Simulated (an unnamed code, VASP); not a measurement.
**Ti3Si5O16 (amorphous 62SiO2-38TiO2 (mol %)): VASP beside the unnamed code**

Aim: how closely do two programs agree when they are given the same cell, functional and k mesh? Of the first pair: The structure shown is the start of the unnamed-code relaxation below; VASP solves that cell, so the two are compared at the walk's first step.

Program: the unnamed code. Level of theory: plane waves, with VASP 6.6.1 beside it; PBE. Results are calculated unless marked as measured.

**1. Starting point**

The cell holds 96 atoms: 20 Si, 12 Ti and 64 O. Its edges and angles: a = 11.067 Å, b = 11.067 Å, c = 11.067 Å, α = 90.0°, β = 90.0°, γ = 90.0°. As first built, before any earlier steps moved the atoms or strained the cell (in the runner's words): 96 atoms (20 Si, 12 Ti, 64 O) placed at random at 2.65 g/cm^3, melted at 5000 K for 10 ps at fixed volume with the Morse and Coulomb pair potential with partial charges (Pedone, Malavasi, Menziani, Cormack and Segre, J. Phys. Chem. B 110, 11780 (2006)). Quenched from 5000 K to 300 K at 50 K/ps and fixed volume, held 5 ps, then minimised at fixed cell.

**2. The unnamed code: relaxation, PBE**

The unnamed code runs on its default PAW (the set named soft_2) files.

The two programs are compared at the cell with which this relaxation starts, whose forces are those of its first step.

input.yaml

```yaml
crystal:
  lattice:
    - [11.0666, 0.0, 0.0]
    - [0.0, 11.0666, 0.0]
    - [0.0, 0.0, 11.0666]
  atoms:
    - { symbol: Si, position: [0.56521, 0.94287, 0.18672] }
    - { symbol: Si, position: [0.3778, 0.34148, 0.82655] }
    - { symbol: Si, position: [0.7554, 0.56071, 0.70074] }
    - { symbol: Si, position: [0.81514, 0.24479, 0.33708] }
    - { symbol: Si, position: [0.05494, 0.16193, 0.97029] }
    - { symbol: Si, position: [0.20697, 0.04127, 0.29249] }
    - { symbol: Si, position: [0.41422, 0.69497, 0.93107] }
    - { symbol: Si, position: [0.72402, 0.98426, 0.42022] }
    - { symbol: Si, position: [0.13987, 0.43301, 0.96795] }
    - { symbol: Si, position: [0.77101, 0.44256, 0.13162] }
    - { symbol: Si, position: [0.94832, 0.89247, 0.56425] }
    - { symbol: Si, position: [0.84523, 0.8399, 0.02756] }
    - { symbol: Si, position: [0.94696, 0.0505, 0.19708] }
    - { symbol: Si, position: [0.53847, 0.94048, 0.90537] }
    - { symbol: Si, position: [0.36495, 0.57808, 0.35766] }
    - { symbol: Si, position: [0.65863, 0.6947, 0.20622] }
    - { symbol: Si, position: [0.54546, 0.04864, 0.63761] }
    - { symbol: Si, position: [0.98297, 0.65986, 0.85566] }
    - { symbol: Si, position: [0.28448, 0.06978, 0.86715] }
    - { symbol: Si, position: [0.58282, 0.27563, 0.49057] }
    - { symbol: Ti, position: [0.22427, 0.70057, 0.69852] }
    - { symbol: Ti, position: [0.49467, 0.46836, 0.10206] }
    - { symbol: Ti, position: [0.2516, 0.41598, 0.57188] }
    - { symbol: Ti, position: [0.24075, 0.77288, 0.17632] }
    - { symbol: Ti, position: [0.42046, 0.20411, 0.2475] }
    - { symbol: Ti, position: [0.98884, 0.27881, 0.57306] }
    - { symbol: Ti, position: [0.96158, 0.58451, 0.51362] }
    - { symbol: Ti, position: [0.6806, 0.31877, 0.86164] }
    - { symbol: Ti, position: [0.03491, 0.56237, 0.20147] }
    - { symbol: Ti, position: [0.62646, 0.58825, 0.49094] }
[... 60 atom lines left out ...]
    - { symbol: O, position: [0.61171, 0.41715, 0.49173] }
    - { symbol: O, position: [0.33389, 0.20457, 0.83396] }
    - { symbol: O, position: [0.297, 0.46773, 0.42556] }
    - { symbol: O, position: [0.42368, 0.52666, 0.23312] }
    - { symbol: O, position: [0.22396, 0.01221, 0.75177] }
    - { symbol: O, position: [0.27828, 0.41506, 0.91637] }
kpoints:
  mp_grid: { grid: [1, 1, 1] }
hamiltonian:
  xc: pbe
scf:
  occupations: { method: fermi_dirac, width: 0.025 }
output:
  forces: true
relax:
  f_tol: 0.04
  max_steps: 250
  cell: {}
```

Started as:

```sh
$ dft run input.yaml --threads 4 --pin off --max-ram 8192MiB --backend cpu --events-out ev --progress --plain --runs-dir out
```

Numbers of over 12 decimals in the logs are rounded to 6 here.

The log of the run:

```text
Engine: dft, aarch64-unknown-linux-gnu
Pseudopotentials: kind: paw
Pseudopotential: Si, paw, valence charge 4, recommended cutoff 420 eV (normal), Si.paw
Pseudopotential: Ti, paw, valence charge 12, recommended cutoff 420 eV (normal), Ti.paw
Pseudopotential: O, paw, valence charge 6, recommended cutoff 420 eV (normal), O.paw
Functional definition: PBE
  parameter kappa = 0.804
  parameter beta = 0.066725
  exchange = pbe_x(kappa = kappa, mu = beta*pi^2/3)
  correlation = pbe_c(beta = beta)
Crystal: 96 atoms, lattice volume = 1355.322 Å³
Basis set: ecut = 420 eV, 26529 PW (Γ), exchange–correlation on 150×150×150 points (8 copies of the dense FFT grid, shifted against one another)
Bands: 400, of which v1, the nominal top of the filled ones, is band 304 counted from 1 (303 counted from 0)
Symmetry: 1 space group operations
Space group: P1 (ITA 1), of the structure as read, at distance tolerance 1.1e-4 Å
k-points: 1
Non-local potential: Si, projectors of the file, l = 0: 2, l = 1: 2, l = 2: 2
Non-local potential: Ti, projectors of the file, l = 0: 3, l = 1: 2, l = 2: 3, l = 3: 1
Non-local potential: O, projectors of the file, l = 0: 2, l = 1: 2, l = 2: 1
PAW form: soft (Blöchl's): semilocal exchange-correlation on the pseudo side does not see the compensation charge
PAW one-centre angular grid: Si, 110 points (default); XC on 64 Gauss nodes
PAW one-centre angular grid: Ti, 590 points (default); XC on 64 Gauss nodes
PAW one-centre angular grid: O, 110 points (default); XC on 64 Gauss nodes
Initial density: superposition of atomic densities (neutral atoms: chi_scale 0, normalization atom), corrected by the library's trained network
Initial wavefunctions: pseudopotential atomic-orbital guess
Functional: x = pbe(κ = 0.804, μ = 0.219515), c = pbe(β = 0.066725)
SCF iter   1: F=—  HF=-79129.240394 eV  |F-HF|=—  |Δ(HF+E_count)|=         —  Δρ=3.45e-3  dr2=2.09e-1  ethr=1.77e-3  ⟨swp⟩=6.0  Hψ=1601  notcnv=0  defer=52
preconditioner: auto → Resta (q_TF=auto, 2.387 Å⁻¹)  ε∞=4.2  [insulator: Δε(μ)=2.425 eV  Ē_g=12.741 eV  σ=0.025 eV  W_gap=1.00  n_scr=304 (ndim 8)  ℏωp=22.8 eV  f_vac=0.185  D(μ)=0.00/eV (n_scr^D=0)  ε∞_Penn≈4.2]
SCF iter   2: F=—  HF=-79129.234014 eV  |F-HF|=—  |Δ(HF+E_count)|=   6.38e-3  Δρ=1.93e-3  dr2=4.90e-2  ethr=3.44e-5  ⟨swp⟩=2.0  Hψ=641  notcnv=0  defer=92
SCF iter   3: F=—  HF=-79129.231887 eV  |F-HF|=—  |Δ(HF+E_count)|=   2.13e-3  Δρ=9.83e-4  dr2=2.06e-2  ethr=8.06e-6  ⟨swp⟩=2.0  Hψ=600  notcnv=0  defer=92
SCF iter   4: F=—  HF=-79129.230511 eV  |F-HF|=—  |Δ(HF+E_count)|=   1.38e-3  Δρ=5.10e-4  dr2=5.16e-3  ethr=3.39e-6  ⟨swp⟩=2.0  Hψ=507  notcnv=0  defer=92
SCF iter   5: F=—  HF=-79129.229783 eV  |F-HF|=—  |Δ(HF+E_count)|=   7.28e-4  Δρ=2.20e-4  dr2=8.99e-4  ethr=8.49e-7  ⟨swp⟩=2.0  Hψ=570  notcnv=0  defer=92
SCF iter   6: F=—  HF=-79129.229803 eV  |F-HF|=—  |Δ(HF+E_count)|=   2.07e-5  Δρ=1.51e-4  dr2=3.67e-4  ethr=1.48e-7  ⟨swp⟩=2.0  Hψ=601  notcnv=0  defer=92
SCF iter   7: F=—  HF=-79129.229775 eV  |F-HF|=—  |Δ(HF+E_count)|=   2.79e-5  Δρ=7.31e-5  dr2=7.84e-5  ethr=6.03e-8  ⟨swp⟩=2.0  Hψ=601  notcnv=0  defer=92
SCF iter   8: F=—  HF=-79129.226872 eV  |F-HF|=—  |Δ(HF+E_count)|=   2.90e-3  Δρ=2.56e-5  dr2=1.02e-5  ethr=1.29e-8  ⟨swp⟩=2.0  Hψ=692  notcnv=0  defer=92
SCF iter   9: F=—  HF=-79129.226877 eV  |F-HF|=—  |Δ(HF+E_count)|=   4.34e-6  Δρ=1.27e-5  dr2=2.64e-6  ethr=1.67e-9  ⟨swp⟩=2.0  Hψ=517  notcnv=0  defer=92
SCF iter  10: F=—  HF=-79129.226878 eV  |F-HF|=—  |Δ(HF+E_count)|=   1.38e-6  Δρ=7.78e-6  dr2=9.36e-7  ethr=4.35e-10  ⟨swp⟩=2.0  Hψ=573  notcnv=0  defer=92
SCF iter  11: F=-79129.226878 eV  HF=-79129.226878 eV  |F-HF|=5.69e-8  |Δ(HF+E_count)|=   1.63e-7  Δρ=2.67e-6  dr2=9.82e-8  ethr=1.64e-11  ⟨swp⟩=2.0  Hψ=1281  notcnv=0
SCF 1 converged in 11 iterations: F = -79129.226878 eV  dr2 = 9.82e-8
  greatest PAW one-centre occupation: 0.999 electrons in one spin orbital (limit 2), on the Ti atom at site 31 (counted from 0), in its partial waves of l = 0
relax step   1: F+E_penalty+E_count = -79129.22687814 eV  Δ(F+E_penalty+E_count) = +0.000e0 eV  max|allowed force component| = 2.086e0 eV/Å  Δτ_max = 0.0000 Å  P = +4.881 GPa  Ω = 1355.322 Å³  (11 SCF iters, dr2 threshold 1.00e-7 eV, accepted)
Crystal: 96 atoms, lattice volume = 1369.854 Å³
Basis set: ecut = 420 eV, 26775 PW (Γ), exchange–correlation on 150×150×150 points (8 copies of the dense FFT grid, shifted against one another)
Initial density: handed on by an earlier stage of this run
Initial wavefunctions: those handed on with the density
iter 1 solved again at ethr=1.56e-4 eV; its pass at ethr=3.10e-3 eV (dr2=9.46e-1 eV) is discarded
SCF iter   1: F=—  HF=-79131.769320 eV  |F-HF|=—  |Δ(HF+E_count)|=         —  Δρ=9.81e-3  dr2=9.48e-1  ethr=1.56e-4  ⟨swp⟩=5.0  Hψ=1791  notcnv=0
[...]
atom  93  O      0.00710037    -0.00080681    -0.00278834
  atom  94  O     -0.00437437    -0.00202043     0.01148811
  atom  95  O      0.00319986     0.00955029     0.00424357
  atom  96  O      0.00151653    -0.00398570    -0.00611971
  max |Σ_I F_I| component: 1.07e-5 eV/Å
--- Stress (GPa, compression-positive) ---
        0.043227       0.007552      -0.005617
        0.007550      -0.019652       0.017929
       -0.005618       0.017929      -0.006502
  P = ⅓ Tr σ = 0.0057 GPa (0.057 kbar)
--- Relaxed structure (24 steps of the walk, 23 accepted, 2 SCFs on fresh bases) ---
  F+E_penalty+E_count = -79135.51458814 eV   max|allowed force component| = 3.058e-2 eV/Å   (the final SCF, on the basis selected at the relaxed cell)
  cell:  # Å, volume = 1347.6897 Å³
    - [11.448980, 0.123532, -0.054893]
    - [0.123532, 10.788893, 0.242448]
    - [-0.054893, 0.242448, 10.917626]
  atoms:
    - { symbol: Si, position: [0.561567, 0.943402, 0.180619] }
    - { symbol: Si, position: [0.367787, 0.347326, 0.821898] }
    - { symbol: Si, position: [0.796893, 0.559572, 0.698372] }
    - { symbol: Si, position: [0.817019, 0.240478, 0.334994] }
    - { symbol: Si, position: [0.063330, 0.169838, 0.961219] }
    - { symbol: Si, position: [0.196824, 0.036462, 0.287852] }
    - { symbol: Si, position: [0.403534, 0.689425, 0.931394] }
    - { symbol: Si, position: [0.702842, 1.008519, 0.421685] }
    - { symbol: Si, position: [0.142571, 0.431613, 0.960562] }
    - { symbol: Si, position: [0.763098, 0.452468, 0.140054] }
    - { symbol: Si, position: [0.934134, 0.924293, 0.559818] }
    - { symbol: Si, position: [0.857429, 0.853705, 0.041112] }
    - { symbol: Si, position: [0.957713, 0.070919, 0.188618] }
    - { symbol: Si, position: [0.513735, 0.932397, 0.905201] }
    - { symbol: Si, position: [0.367275, 0.558116, 0.367163] }
    - { symbol: Si, position: [0.671568, 0.706708, 0.218040] }
    - { symbol: Si, position: [0.534971, 0.043313, 0.638531] }
    - { symbol: Si, position: [0.986103, 0.676267, 0.867505] }
    - { symbol: Si, position: [0.280698, 0.078175, 0.866975] }
    - { symbol: Si, position: [0.586720, 0.261410, 0.482586] }
    - { symbol: Ti, position: [0.203147, 0.712344, 0.704098] }
    - { symbol: Ti, position: [0.512500, 0.458013, 0.112798] }
    - { symbol: Ti, position: [0.218530, 0.362094, 0.557657] }
    - { symbol: Ti, position: [0.237019, 0.763708, 0.177153] }
    - { symbol: Ti, position: [0.409144, 0.192677, 0.243564] }
    - { symbol: Ti, position: [1.007766, 0.208372, 0.565732] }
    - { symbol: Ti, position: [1.007798, 0.615102, 0.510924] }
    - { symbol: Ti, position: [0.666729, 0.332088, 0.865623] }
    - { symbol: Ti, position: [0.036034, 0.544423, 0.192111] }
    - { symbol: Ti, position: [0.620735, 0.574808, 0.488433] }
    - { symbol: Ti, position: [0.844303, 0.056961, 0.804259] }
    - { symbol: Ti, position: [0.239954, 1.014504, 0.583584] }
    - { symbol: O, position: [0.980866, 0.087740, 0.877536] }
    - { symbol: O, position: [0.866212, 0.641111, 0.795580] }
    - { symbol: O, position: [0.756457, 0.432825, 0.772058] }
    - { symbol: O, position: [0.318574, 0.735856, 0.040298] }
    - { symbol: O, position: [0.072106, 0.763170, 0.785053] }
    - { symbol: O, position: [0.895201, 0.179290, 0.668496] }
    - { symbol: O, position: [0.220737, 0.928338, 0.189524] }
    - { symbol: O, position: [0.612830, 0.974658, 0.531095] }
    - { symbol: O, position: [0.055002, 0.054074, 0.296738] }
    - { symbol: O, position: [0.758928, 0.363339, 0.265441] }
    - { symbol: O, position: [0.726375, 0.182819, 0.849343] }
    - { symbol: O, position: [0.074722, 0.312680, 0.908554] }
    - { symbol: O, position: [0.579033, 0.973876, 0.033154] }
    - { symbol: O, position: [0.094474, 0.694278, 0.161534] }
    - { symbol: O, position: [0.069192, 0.553714, 0.904770] }
    - { symbol: O, position: [0.254570, -0.00830966, 0.416165] }
    - { symbol: O, position: [0.571837, 0.191754, 0.616541] }
    - { symbol: O, position: [0.881002, 0.539855, 0.580657] }
    - { symbol: O, position: [0.863721, 0.933922, 0.688818] }
    - { symbol: O, position: [0.662742, 0.972005, 0.285284] }
    - { symbol: O, position: [1.065591, 0.367919, 0.597032] }
    - { symbol: O, position: [0.514688, 0.780582, 0.905117] }
    - { symbol: O, position: [0.835379, 0.966286, 0.449591] }
    - { symbol: O, position: [0.198446, 0.198706, 0.536428] }
[...]
- { symbol: O, position: [0.454315, 0.033492, 0.219713] }
    - { symbol: O, position: [0.375271, 0.969358, 0.910668] }
    - { symbol: O, position: [0.632297, 0.401466, 0.487784] }
    - { symbol: O, position: [0.360964, 0.199213, 0.847011] }
    - { symbol: O, position: [0.284531, 0.449437, 0.420321] }
    - { symbol: O, position: [0.444655, 0.508086, 0.249886] }
    - { symbol: O, position: [0.203432, 0.050596, 0.748456] }
    - { symbol: O, position: [0.279019, 0.419768, 0.916624] }
```

Run time: 8 min. Hardware: 4 threads of Arm Neoverse V1, shared host; peak memory 1.8 GiB.

The column dr2 measures how far the density is from self-consistency, as an energy; F and HF (Harris–Foulkes) agree once it is small.

**3. VASP: single point, PBE, start cell, pair 1**

The same cell, functional, mesh and smearing now go to VASP, with its own data sets.

Lines of VASP's logs that name or quote its potential files are left out.

INCAR

```
SYSTEM = Ti3Si5O16
PREC = Accurate
ENCUT = 520
EDIFF = 1E-06
NELM = 120
ISMEAR = -1
SIGMA = 0.025
LREAL = Auto
ALGO = Normal
GGA = PE
NBANDS = 376
LASPH = .TRUE.
LORBIT = 11
LWAVE = .FALSE.
LCHARG = .FALSE.
ISIF = 2
GGA_COMPAT = .FALSE.
EFERMI = MIDGAP
NCORE = 2
```

POSCAR

```
Ti3Si5O16
1.0
   11.0666000000      0.0000000000      0.0000000000
    0.0000000000     11.0666000000      0.0000000000
    0.0000000000      0.0000000000     11.0666000000
Si Ti O
20 12 64
Direct
    0.5652142483      0.9428731498      0.1867240164
    0.3778034807      0.3414779607      0.8265501599
    0.7553991289      0.5607142212      0.7007391611
    0.8151374406      0.2447906313      0.3370773318
    0.0549400900      0.1619286863      0.9702889776
    0.2069741384      0.0412683209      0.2924927259
    0.4142193628      0.6949740661      0.9310718739
    0.7240164097      0.9842589413      0.4202193989
    0.1398713245      0.4330056205      0.9679486021
    0.7710136808      0.4425568829      0.1316212748
    0.9483219778      0.8924692317      0.5642473750
    0.8452279833      0.8398966259      0.0275604070
    0.9469575118      0.0505033163      0.1970795005
    0.5384670992      0.9404785571      0.9053729239
    0.3649540057      0.5780817957      0.3576617931
    0.6586304737      0.6947029801      0.2062241339
    0.5454611172      0.0486418593      0.6376122748
    0.9829667649      0.6598593967      0.8556557570
    0.2844776173      0.0697775288      0.8671498021
    0.5828167640      0.2756311785      0.4905662082
    0.2242694233      0.7005674733      0.6985162561
    0.4946686426      0.4683642673      0.1020638679
    0.2516039253      0.4159814216      0.5718829632
    0.2407514503      0.7728841740      0.1763233513
    0.4204633763      0.2041096633      0.2475014910
    0.9888402942      0.2788119206      0.5730576690
    0.9615780818      0.5845065332      0.5136175519
    0.6805974735      0.3187699926      0.8616377207
    0.0349068368      0.5623678456      0.2014710932
    0.6264616052      0.5882475196      0.4909366924
[... 60 atom lines left out ...]
    0.6117145284      0.4171470912      0.4917318779
    0.3338875535      0.2045705095      0.8339598431
    0.2970017892      0.4677317333      0.4255597925
    0.4236802631      0.5266567871      0.2331158621
    0.2239621925      0.0122079049      0.7517665769
    0.2782787848      0.4150597293      0.9163699781
```

KPOINTS

```
Automatic mesh
0
Gamma
1 1 1
0 0 0
```

PAW data sets: Si, Ti_sv and O (PBE family, release 64).

Started as:

```sh
$ mpirun -np 8 vasp_gam
```

The log of the run:

```text
[banner, memory and clock lines left out]
running    8 mpi-ranks, on    1 nodes
[...]
LDA part: xc-table for (Slater+PW92), standard interpolation
 POSCAR, INCAR and KPOINTS ok, starting setup
[...]
entering main loop
       N       E                     dE             d eps       ncg     rms          rms(c)
DAV:   1     0.878205090000E+04    0.87821E+04   -0.34509E+05   752   0.175E+03
DAV:   2     0.617702942243E+03   -0.81643E+04   -0.76043E+04   832   0.499E+02
DAV:   3    -0.823893342494E+03   -0.14416E+04   -0.14129E+04   832   0.218E+02
DAV:   4    -0.942102793645E+03   -0.11821E+03   -0.11773E+03  1080   0.639E+01
[...]
DAV:  19    -0.779961159712E+03    0.29649E-05   -0.51501E-05  1080   0.206E-02    0.107E-02
DAV:  20    -0.779961160213E+03   -0.50115E-06   -0.16504E-05   952   0.941E-03    0.734E-03
DAV:  21    -0.779961160215E+03   -0.16516E-08   -0.19553E-06   552   0.376E-03
   1 F= -.77996116E+03 E0= -.77996116E+03  d E =-.334973E-18
```

Hardware: 8 MPI ranks of AMD EPYC 9R45 (Zen 5), shared host.

From OUTCAR (step 3):

```text
  FREE ENERGIE OF THE ION-ELECTRON SYSTEM (eV)
  ---------------------------------------------------
  free  energy   TOTEN  =      -779.9611602145 eV

  energy  without entropy=     -779.9611602145  energy(sigma->0) =     -779.96116021
```

The run ends at a pressure of 5.18 GPa, with forces up to 2.6 eV/Å.

**4. Side by side**

Known differences besides the potentials themselves: the cutoff is 420 eV in the unnamed code and 520 eV in VASP (PREC = Accurate, projectors in real space). Total energies have different zeros and are not compared.

Forces on 9 of the 96 atoms, those with the largest forces and the largest differences (eV/Å; atoms numbered as in POSCAR):

| atom | unnamed code x, y, z | VASP x, y, z |
| --- | --- | --- |
| Si2 | -1.825, -0.661, 0.905 | -1.822, -0.640, 0.934 |
| Si3 | 1.040, 0.429, -1.821 | 1.107, 0.420, -1.806 |
| Si5 | 1.242, 0.824, 0.943 | 1.243, 0.865, 0.953 |
| Si12 | -0.653, 0.374, 0.233 | -0.638, 0.320, 0.300 |
| Si14 | -2.086, 0.396, 0.224 | -2.031, 0.421, 0.214 |
| O33 | -1.426, -1.033, -1.931 | -1.404, -1.032, -1.930 |
| O38 | 0.052, -0.250, 0.932 | -0.026, -0.328, 0.994 |
| O55 | 1.812, -0.689, -0.399 | 1.874, -0.709, -0.359 |
| O81 | -1.732, 0.995, -0.104 | -1.807, 1.047, -0.077 |

The forces differ by 26 meV/Å r.m.s., which is 3.5 % of the r.m.s. force of 0.732 eV/Å (both taken over all components).

**5. The unnamed code: relaxation, PBE**

This run makes the geometry at which the two programs are then compared. The cell compared in this pair holds 1347.69 Å³, against 1355.32 Å³ for the pair before.

The structure compared here is the end of the unnamed-code relaxation.

This is the run of step 2 again, met here at its other cell.

(Continued in part 2 of 2.)

[Lines on the potential files, build, host, timing and source positions are cut from VASP's logs without a mark.]

[Logs are printed without paths, hosts, clocks, repeated set-up lines and the standing remarks that a program may print on its own settings, such as how far it seeks lower states.]

[Hosts, paths, dates, database ids (printed as entryN), source tags and the programs' standing remarks are cut or masked in the printed files.]

[VASP runs that did not converge can be left out without a line of their own.]
